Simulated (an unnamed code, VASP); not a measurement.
# Cross-check of Cr (Chromium) between VASP and the unnamed code, part 2 of 2

Wanted: the spread between two codes on one cell, functional and k mesh.  The cell comes out of the VASP series on this material, whose earlier steps may have relaxed, scaled or displaced it; both programs get it as it stands.

VASP 6.6.1 and the unnamed code.

So far: The starting structure; the unnamed code: relaxation of cell and atoms, LDA.

## Step 3: VASP: relaxation of cell and atoms, LDA

Level of this step: LDA, spin-polarised from an antiferromagnetic start; plane waves and PAW (Cr_pv) (VASP).

The same cell, functional (in two slightly different forms), mesh and smearing now go to VASP, with its own data sets and cutoff.

Lines of VASP's logs that name or quote its potential files are left out.

Input file INCAR:

```
SYSTEM = Cr
PREC = Accurate
ENCUT = 450
EDIFF = 1E-06
NELM = 100
ISMEAR = 1
SIGMA = 0.15
LREAL = .FALSE.
ALGO = Normal
GGA = CA
NBANDS = 19
ISPIN = 2
MAGMOM = 3 -3
LMAXMIX = 4
LORBIT = 11
LWAVE = .FALSE.
LCHARG = .FALSE.
KPAR = 4
IBRION = 2
NSW = 50
ISIF = 3
EDIFFG = -0.006
```

Input file POSCAR:

```
Cr
1.0
   -1.3938717174      1.3938717174      1.3938238111
    1.3938717174     -1.3938717174      1.3938238111
    2.7876286131      2.7876286131     -2.7876476222
Cr
2
Direct
    0.0000000000      0.0000000000      0.0000000000
    0.0000000000      0.0000000000      0.5000000000
```

Input file KPOINTS:

```
Automatic mesh
0
Gamma
22 22 22
0 0 0
```

Potentials, in the order of the species: Cr_pv (LDA family, release 64).

On the command line:

```console
mpirun -np 4 vasp_std
```

Numbers of over 12 decimals in the logs are rounded to 6 here.

Output:

```text
[banner, memory and clock lines left out]
running    4 mpi-ranks, on    1 nodes
 distrk:  each k-point on    1 cores,    4 groups
 distr:  one band on    1 cores,    1 groups

 POSCAR found type information on POSCAR Cr
 POSCAR found :  1 types and       2 ions
 LDA part: xc-table for (Slater(with rela. corr.)+CA(PZ))
 , standard interpolation
 POSCAR, INCAR and KPOINTS ok, starting setup
 FFT: planning ... GRIDC
 FFT: planning ... GRID_SOFT
 FFT: planning ... GRID
 WAVECAR not read
 entering main loop
       N       E                     dE             d eps       ncg     rms          rms(c)
DAV:   1     0.221979623057E+03    0.22198E+03   -0.12722E+04121752   0.142E+03
DAV:   2    -0.149374722195E+02   -0.23692E+03   -0.23145E+03122910   0.418E+02
DAV:   3    -0.225220705296E+02   -0.75846E+01   -0.74825E+01132745   0.905E+01
DAV:   4    -0.226349486761E+02   -0.11288E+00   -0.11254E+00160297   0.101E+01
DAV:   5    -0.226369939040E+02   -0.20452E-02   -0.20382E-02135418   0.129E+00    0.232E+01
DAV:   6    -0.210549580644E+02    0.15820E+01   -0.15551E+01122688   0.436E+01    0.638E+00
DAV:   7    -0.212591239054E+02   -0.20417E+00   -0.77967E-01123456   0.641E+00    0.419E+00
DAV:   8    -0.212648450671E+02   -0.57212E-02   -0.40238E-02161156   0.259E+00    0.113E+00
DAV:   9    -0.212553222019E+02    0.95229E-02   -0.57782E-02143340   0.267E+00    0.349E-01
DAV:  10    -0.212549843350E+02    0.33787E-03   -0.36357E-03129350   0.575E-01    0.138E-01
DAV:  11    -0.212550707228E+02   -0.86388E-04   -0.29693E-04155275   0.203E-01    0.634E-02
DAV:  12    -0.212551129888E+02   -0.42266E-04   -0.26400E-04155063   0.168E-01    0.135E-02
DAV:  13    -0.212551149162E+02   -0.19274E-05   -0.10482E-05129698   0.333E-02    0.561E-03
DAV:  14    -0.212551151424E+02   -0.22617E-06   -0.26012E-07 71132   0.608E-03
   1 F= -.21255115E+02 E0= -.21254761E+02  d E =-.212551E+02  mag=    -0.0000
[...]
2 F= -.21254832E+02 E0= -.21254472E+02  d E =0.283535E-03  mag=    -0.0000
[...]
3 F= -.21255174E+02 E0= -.21254819E+02  d E =-.592614E-04  mag=    -0.0000
[...]
4 F= -.21255170E+02 E0= -.21254815E+02  d E =-.548636E-04  mag=    -0.0000
 curvature:  -0.10 expect dE=-0.762E-05 dE for cont linesearch -0.759E-05
 ZBRENT: interpolating
 opt :   0.2353  next Energy=   -21.255175 (dE=-0.603E-04)
 bond charge predicted
       N       E                     dE             d eps       ncg     rms          rms(c)
DAV:   1    -0.212551844587E+02   -0.13729E-04   -0.23575E-04122827   0.204E-01    0.275E-02
DAV:   2    -0.212551733030E+02    0.11156E-04   -0.59355E-05124377   0.824E-02    0.461E-03
DAV:   3    -0.212551730104E+02    0.29253E-06   -0.45356E-07 63304   0.834E-03
   5 F= -.21255173E+02 E0= -.21254817E+02  d E =-.578681E-04  mag=     0.0000
 curvature:  -0.01 expect dE=-0.707E-07 dE for cont linesearch -0.529E-07
 trial: gam=-0.08124 g(F)=  0.871E-59 g(S)=  0.525E-05 ort = 0.423E-04 (trialstep = 0.847E+00)
 search vector abs. value=  0.139E-05
 reached required accuracy - stopping structural energy minimisation
```

OUTCAR, selected parts (step 3):

```text
ion  position               nearest neighbor table
   1  0.000  0.000  0.000-   2 2.41   2 2.41   2 2.41   2 2.41   2 2.79   2 2.79   2 2.79   2 2.79

  LATTYP: Found a base centered orthorhombic cell.
 ALAT       =     2.7876476222
 B/A-ratio  =     1.4142621695
 C/A-ratio  =     1.4142039188

 Subroutine GETGRP returns: Found  8 space group operations
 (whereof  8 operations were pure point group operations)

The static configuration has the point symmetry D_2h.

 Found   1596 irreducible k-points:

   k-points           NKPTS =   1596   k-points in BZ     NKDIM =   1596   number of bands    NBANDS=     19

   dimension x,y,z NGX =    18 NGY =   18 NGZ =   36
   dimension x,y,z NGXF=    36 NGYF=   36 NGZF=   72

   ENCUT  =  450.0 eV  33.07 Ry    5.75 a.u.   4.18  4.18  8.35*2*pi/ulx,y,z

   NELECT =      24.0000    total number of electrons

 k-points in reciprocal lattice and weights: Automatic mesh
   0.00000000  0.00000000  0.00000000       0.000
   0.04545455 -0.00000000  0.00000000       0.001
   0.09090909 -0.00000000  0.00000000       0.001
   0.13636364 -0.00000000  0.00000000       0.001
   0.18181818 -0.00000000  0.00000000       0.001
   0.22727273 -0.00000000  0.00000000       0.001
   0.27272727 -0.00000000  0.00000000       0.001
   0.31818182 -0.00000000  0.00000000       0.001
   0.36363636 -0.00000000  0.00000000       0.001
[...]
-0.45454545  0.45454545  0.50000000       0.000
   0.50000000  0.50000000  0.50000000       0.000

 average (electrostatic) potential at core
       1 -65.4089       2 -65.4089

 E-fermi :  11.7774

 spin component 1
 k-point     1 :       0.0000    0.0000    0.0000
  band No.  band energies     occupation
    ...
      8       6.9860      1.00000
      9       9.0567      1.00000
     10      10.7529      1.00000
     11      10.7544      1.00000
     12      10.7562      1.00000
     13      12.9390     -0.00000
     14      12.9390     -0.00000
     15      12.9749     -0.00000
     16      13.1566     -0.00000
     17      13.3215     -0.00000
    ...

 k-point     2 :       0.0455   -0.0000    0.0000
  band No.  band energies     occupation
    ...
      8       7.0474      1.00000
      9       9.0766      1.00000
     10      10.7151      1.00000
     11      10.7488      1.00000
     12      10.8226      1.00000
     13      12.5847     -0.00000
     14      12.8934     -0.00000
     15      12.9416     -0.00000
     16      12.9690     -0.00000
     17      13.6046     -0.00000
    ...

 k-point     3 :       0.0909   -0.0000    0.0000
  band No.  band energies     occupation
    ...
      8       7.2274      1.00000
      9       9.1299      1.00000
     10      10.6019      1.00000
     11      10.7236      1.00000
     12      11.0238      1.00000
     13      11.8453      0.15709
     14      12.7777     -0.00000
     15      12.9244     -0.00000
     16      12.9504     -0.00000
     17      13.6730     -0.00000
    ...

 k-point     4 :       0.1364   -0.0000    0.0000
  band No.  band energies     occupation
    ...
      9       9.1942      1.00000
     10      10.4273      1.00000
     11      10.6607      1.00000
     12      11.1154      1.00000
     13      11.3493      1.00021
     14      12.6475     -0.00000
     15      12.8593     -0.00000
     16      12.9676     -0.00000
     17      13.6211     -0.00000
     18      16.1219      0.00000
    ...

 k-point     5 :       0.1818   -0.0000    0.0000
  band No.  band energies     occupation
    ...
      8       7.8652      1.00000
      9       9.2257      1.00000
     10      10.2100      1.00000
     11      10.4898      1.00000
     12      10.5546      1.00000
     13      11.7835      0.46582
     14      12.5667     -0.00000
     15      12.7898     -0.00000
     16      12.9960     -0.00000
     17      13.5511     -0.00000
    ...

 k-point     6 :       0.2273   -0.0000    0.0000
  band No.  band energies     occupation
    ...
      8       8.1798      1.00000
      9       9.1753      1.00000
     10       9.9708      1.00000
     11      10.1122      1.00000
     12      10.4534      1.00000
     13      12.3038     -0.00000
     14      12.5676     -0.00000
     15      12.7432     -0.00000
     16      13.0371     -0.00000
     17      13.5082     -0.00000
    ...

  Total       -0.0071925     -0.0071925     -0.0068778     -0.0057742      0.0000000      0.0000000
  in kB       -0.5326616     -0.5326616     -0.5093585     -0.4276271      0.0000000      0.0000000
  external PRESSURE =      -0.5248939 kB  Pullay stress =       0.0000000 kB

  energy-cutoff  :      450.00
  volume of cell :       21.63
      direct lattice vectors                 reciprocal lattice vectors
    -1.393290700  1.393290700  1.393198724     0.000019394  0.358882049  0.358886347
     1.393290700 -1.393290700  1.393198724     0.358882049  0.000019394  0.358886347
     2.786280239  2.786280239 -2.786397447     0.179450722  0.179450722  0.000000000

 POSITION                                       TOTAL-FORCE (eV/Angst)
 -----------------------------------------------------------------------------------
      0.00000     -0.00000      0.00000        -0.000000     -0.000000      0.000000
      1.39314      1.39314     -1.39320         0.000000      0.000000     -0.000000
 -----------------------------------------------------------------------------------
    total drift:                                0.000000      0.000000     -0.000000

  FREE ENERGIE OF THE ION-ELECTRON SYSTEM (eV)
  ---------------------------------------------------
  free  energy   TOTEN  =       -21.2551730104 eV

  energy  without entropy=      -21.2541062579  energy(sigma->0) =      -21.25481743

 reached required accuracy - stopping structural energy minimisation

 total charge
# of ion       s       p       d       tot
------------------------------------------
    1        0.449   6.443   4.319  11.211
    2        0.449   6.443   4.319  11.211
--------------------------------------------------
tot          0.899  12.886   8.637  22.422

 magnetization (x)
# of ion       s       p       d       tot
------------------------------------------
    1       -0.000  -0.000   0.000  -0.000
    2        0.000   0.000  -0.000   0.000
--------------------------------------------------
tot          0.000   0.000   0.000   0.000

[... 1 further part left out ...]
```

CONTCAR:

```
Cr
   1.00000000000000
    -1.3932907004876107    1.3932907004876107    1.3931987236066723
     1.3932907004876107   -1.3932907004876107    1.3931987236066723
     2.7862802388835743    2.7862802388835743   -2.7863974472133446
  Cr
     2
Direct
     0.0000000000000000    0.0000000000000000    0.0000000000000000
     0.0000000000000000    0.0000000000000000    0.5000000000000000
```

The moments of the start collapse, so the state is non-magnetic; other starts or orders were not tried. The run keeps the 8 symmetry operations of its start, so it cannot find a distortion of lower symmetry.

## Step 4: Side by side

Known differences besides the PAW data sets themselves: the two LDA forms differ slightly; both relaxations stop at a tolerance, which leaves soft axes loose, and VASP keeps its plane-wave basis; the data sets hold 28 valence electrons in the unnamed code (default PAW (the set named soft_2) files) and 24 in VASP; the cutoff is 420 eV in the unnamed code and 450 eV in VASP; the unnamed code makes its cores anew for this functional, VASP keeps those of its LDA data sets; the unnamed code adds a Pulay correction to the stress that steers its cell, VASP none. Total energies have different zeros and are not compared.

Both answers:

```csv
quantity,unnamed code,VASP,difference
volume (Å³),21.68,21.63,+0.21 %
"edge a after relaxation, in the typed setting (Å)",2.415,2.413,+0.07 %
"edge c after relaxation, in the typed setting (Å)",4.829,4.826,+0.07 %
```

The walks stopped with 0.00 GPa left in the unnamed code and -0.05 GPa in VASP; each walk ends within a tolerance, so the volume difference is uncertain by about these residues over the bulk modulus, most in soft cells.

## Step 5: VASP: relaxation of cell and atoms, r2SCAN

The relaxed volume is the usual yardstick between codes: its relative difference is about their pressure difference at one cell divided by the bulk modulus. The cell compared in this pair holds 22.77 Å³, against 21.66 Å³ for the pair before.

Changes to INCAR since step 3:

```diff
@@ -9,3 +9,4 @@
 ALGO = Normal
-GGA = CA
+METAGGA = R2SCAN
+LASPH = .TRUE.
 NBANDS = 19
```

Input file POSCAR:

```
Cr
1.0
   -1.4171047458      1.4171047458      1.4170623478
    1.4171047458     -1.4171047458      1.4170623478
    2.8344424339      2.8344424339     -2.8341246955
Cr
2
Direct
    0.0000000000      0.0000000000      0.0000000000
    0.0000000000      0.0000000000      0.5000000000
```

KPOINTS is that of step 3.

The projector-augmented-wave data sets are Cr_pv (PBE family, release 64).

On the command line:

```console
mpirun -np 4 vasp_std
```

Output:

```text
[banner, memory and clock lines left out]
running    4 mpi-ranks, on    1 nodes
[...]
|                                                                             |
|               ----> ADVICE to this user running VASP <----                  |
|                                                                             |
|     You enforced a specific xc type in the INCAR file but a different       |
|     [... a line on the potential file left out ...]
|     I HOPE YOU KNOW WHAT YOU ARE DOING!                                     |
|                                                                             |

 LDA part: xc-table for (None), standard interpolation
 POSCAR, INCAR and KPOINTS ok, starting setup
[...]
entering main loop
       N       E                     dE             d eps       ncg     rms          rms(c)
DAV:   1     0.217821380448E+03    0.21782E+03   -0.13127E+04121715   0.145E+03
DAV:   2    -0.277571849321E+02   -0.24558E+03   -0.24015E+03122770   0.431E+02
[...]
DAV:   8    -0.296127828523E+02   -0.43523E-07   -0.12029E-07 64624   0.403E-03
   2 F= -.29612783E+02 E0= -.29612719E+02  d E =0.143721E-02  mag=    -0.0000
 trial-energy change:    0.001437  1 .order    0.001468   -0.003161    0.006097
 step:   0.3459(harm=  0.3414)  dis= 0.00000  next Energy=   -29.614768 (dE=-0.548E-03)
[...]
N       E                     dE             d eps       ncg     rms          rms(c)
DAV:   1    -0.296520182785E+02   -0.39235E-01   -0.79643E-01126792   0.118E+01    0.185E+00
DAV:   2    -0.296154668890E+02    0.36551E-01   -0.21050E-01128608   0.464E+00    0.272E-01
DAV:   3    -0.296149697683E+02    0.49712E-03   -0.16886E-03133530   0.475E-01    0.180E-01
DAV:   4    -0.296147457083E+02    0.22406E-03   -0.25081E-04139931   0.166E-01    0.145E-01
DAV:   5    -0.296147617425E+02   -0.16034E-04   -0.28058E-05143889   0.387E-02    0.867E-02
DAV:   6    -0.296147753767E+02   -0.13634E-04   -0.67014E-06134065   0.247E-02    0.104E-02
DAV:   7    -0.296147742264E+02    0.11503E-05   -0.48285E-06124043   0.243E-02    0.118E-03
DAV:   8    -0.296147743163E+02   -0.89877E-07   -0.43994E-08 63952   0.234E-03
   3 F= -.29614774E+02 E0= -.29614726E+02  d E =-.554254E-03  mag=    -0.0000
[...]
reached required accuracy - stopping structural energy minimisation
```

OUTCAR, selected parts (step 5):

```text
  Total        0.0018142      0.0018142     -0.0032760      0.0054224      0.0000000      0.0000000
  in kB        0.1283384      0.1283384     -0.2317439      0.3835784      0.0000000      0.0000000
  external PRESSURE =       0.0083109 kB  Pullay stress =       0.0000000 kB

 POSITION                                       TOTAL-FORCE (eV/Angst)
 -----------------------------------------------------------------------------------
      0.00000      0.00000     -0.00000        -0.000000     -0.000000     -0.000000
      1.41487      1.41487     -1.41452         0.000000      0.000000      0.000000
 -----------------------------------------------------------------------------------
    total drift:                                0.000000      0.000000     -0.000000

  FREE ENERGIE OF THE ION-ELECTRON SYSTEM (eV)
  ---------------------------------------------------
  free  energy   TOTEN  =       -29.6147743163 eV

  energy  without entropy=      -29.6146304824  energy(sigma->0) =      -29.61472637

 magnetization (x)
# of ion       s       p       d       tot
------------------------------------------
    1       -0.000   0.000  -0.000  -0.000
    2        0.000  -0.000   0.000   0.000
--------------------------------------------------
tot          0.000   0.000   0.000   0.000

[... 2 parts as in an earlier step ...]

[... 2 further parts left out ...]
[key lines of the parts left out:]
E-fermi :  11.1969
```

The PAW data sets were made with PBE, which is usual practice but a small mismatch for other functionals.

## Step 6: unnamed code: relaxation of cell and atoms, r2SCAN

The same cell, functional, mesh and smearing now go to the unnamed code, which takes its cutoff from its data sets.

The cell comes out of the VASP series on this material, whose earlier steps may have relaxed, scaled or displaced it; both programs get it as it stands.

Input file input.yaml:

```yaml
crystal:
  lattice:
    - [-1.4171047458, 1.4171047458, 1.4170623478]
    - [1.4171047458, -1.4171047458, 1.4170623478]
    - [2.8344424339, 2.8344424339, -2.8341246955]
  atoms:
    - { symbol: Cr, position: [0.0, 0.0, 0.0], spin: 3.0 }
    - { symbol: Cr, position: [0.0, 0.0, 0.5], spin: -3.0 }
hamiltonian:
  xc: r2scan
  pseudopotentials: { kind: paw }
magnetization:
  spin_polarized: true
kpoints:
  mp_grid: { grid: [22, 22, 22] }
scf:
  occupations: { method: methfessel_paxton, width: 0.15 }
relax:
  f_tol: 0.01
  max_steps: 60
  cell: { stress_tol: 0.05 }
output:
  forces: true
  stress: true
```

On the command line:

```console
dft run input.yaml --threads 4 --pin off --max-ram 9216MiB --backend cpu --events-out ev --progress --plain --runs-dir out
```

Output:

```text
[...]
Crystal: 2 atoms, lattice volume = 22.768 Å³
Basis set: ecut = 500 eV, 609 PW (Γ), exchange–correlation on 72×72×144 points (64 copies of the dense FFT grid, shifted against one another)
Bands: 21, of which v1, the nominal top of the filled ones, is band 14 counted from 1 (13 counted from 0)
Symmetry: 8 space group operations
[...]
0.000000       0.000000      -0.022458
  P = ⅓ Tr σ = 0.0036 GPa (0.036 kbar)
--- Relaxed structure (3 steps of the walk, 3 accepted, 1 SCFs on fresh bases) ---
[...]
cell:  # Å, volume = 22.6485 Å³
    - [-1.414451, 1.414451, 1.414514]
    - [1.414451, -1.414451, 1.414514]
    - [2.829982, 2.829982, -2.829029]
  atoms:
    - { symbol: Cr, position: [0.0, 0.0, 0.0] }
    - { symbol: Cr, position: [0.0, 0.0, 0.5] }
[key lines of the parts left out:]
SCF converged after 7 iterations
Magnetization: 0.0000 μB (14.0000 up, 14.0000 down)
Free energy (F): -6764.903438 eV
Fermi energy:    19.788059 eV
```

Elapsed: 54 s, on 4 threads of AMD EPYC 9B45 (Zen 5), shared host; peak memory 1.6 GiB; 3.3 min of CPU time.

## Step 7: Side by side

What differs besides the data sets and the points named for the pairs above, as far as they apply: VASP keeps PBE cores, the unnamed code makes them for the functional; the cutoff is 500 eV in the unnamed code and 450 eV in VASP. Total energies have different zeros and are not compared.

The two programs side by side:

```csv
quantity,unnamed code,VASP,difference
volume (Å³),22.65,22.65,+0.00 %
"edge a after relaxation, in the typed setting (Å)",2.450,2.450,-0.01 %
"edge c after relaxation, in the typed setting (Å)",4.901,4.901,+0.00 %
```

The walks stopped with 0.00 GPa left in the unnamed code and 0.00 GPa in VASP; each walk ends within a tolerance, so the volume difference is uncertain by about these residues over the bulk modulus, most in soft cells.

## Step 8: Results

* difference in volume (relaxation of cell and atoms, LDA): 0.21 %
* difference in edge a after relaxation, in the typed setting (relaxation of cell and atoms, r2SCAN): -0.0082 %

In words: The difference in volume is 0.21 % (relaxation of cell and atoms, LDA), within the 1.2 % picked in this series as the mark of a large difference, as far as the stopping tolerances let one tell. Differences of this kind measure data sets and numerical settings, not the functional's error against experiment.

[Lines on the potential files, build, host, timing and source positions are cut from VASP's logs without a mark.]

[Logs are printed without paths, hosts, clocks, repeated set-up lines and the standing remarks that a program may print on its own settings, such as how far it seeks lower states.]

[Hosts, paths, dates, database ids (printed as entryN), source tags and the programs' standing remarks are cut or masked in the printed files.]
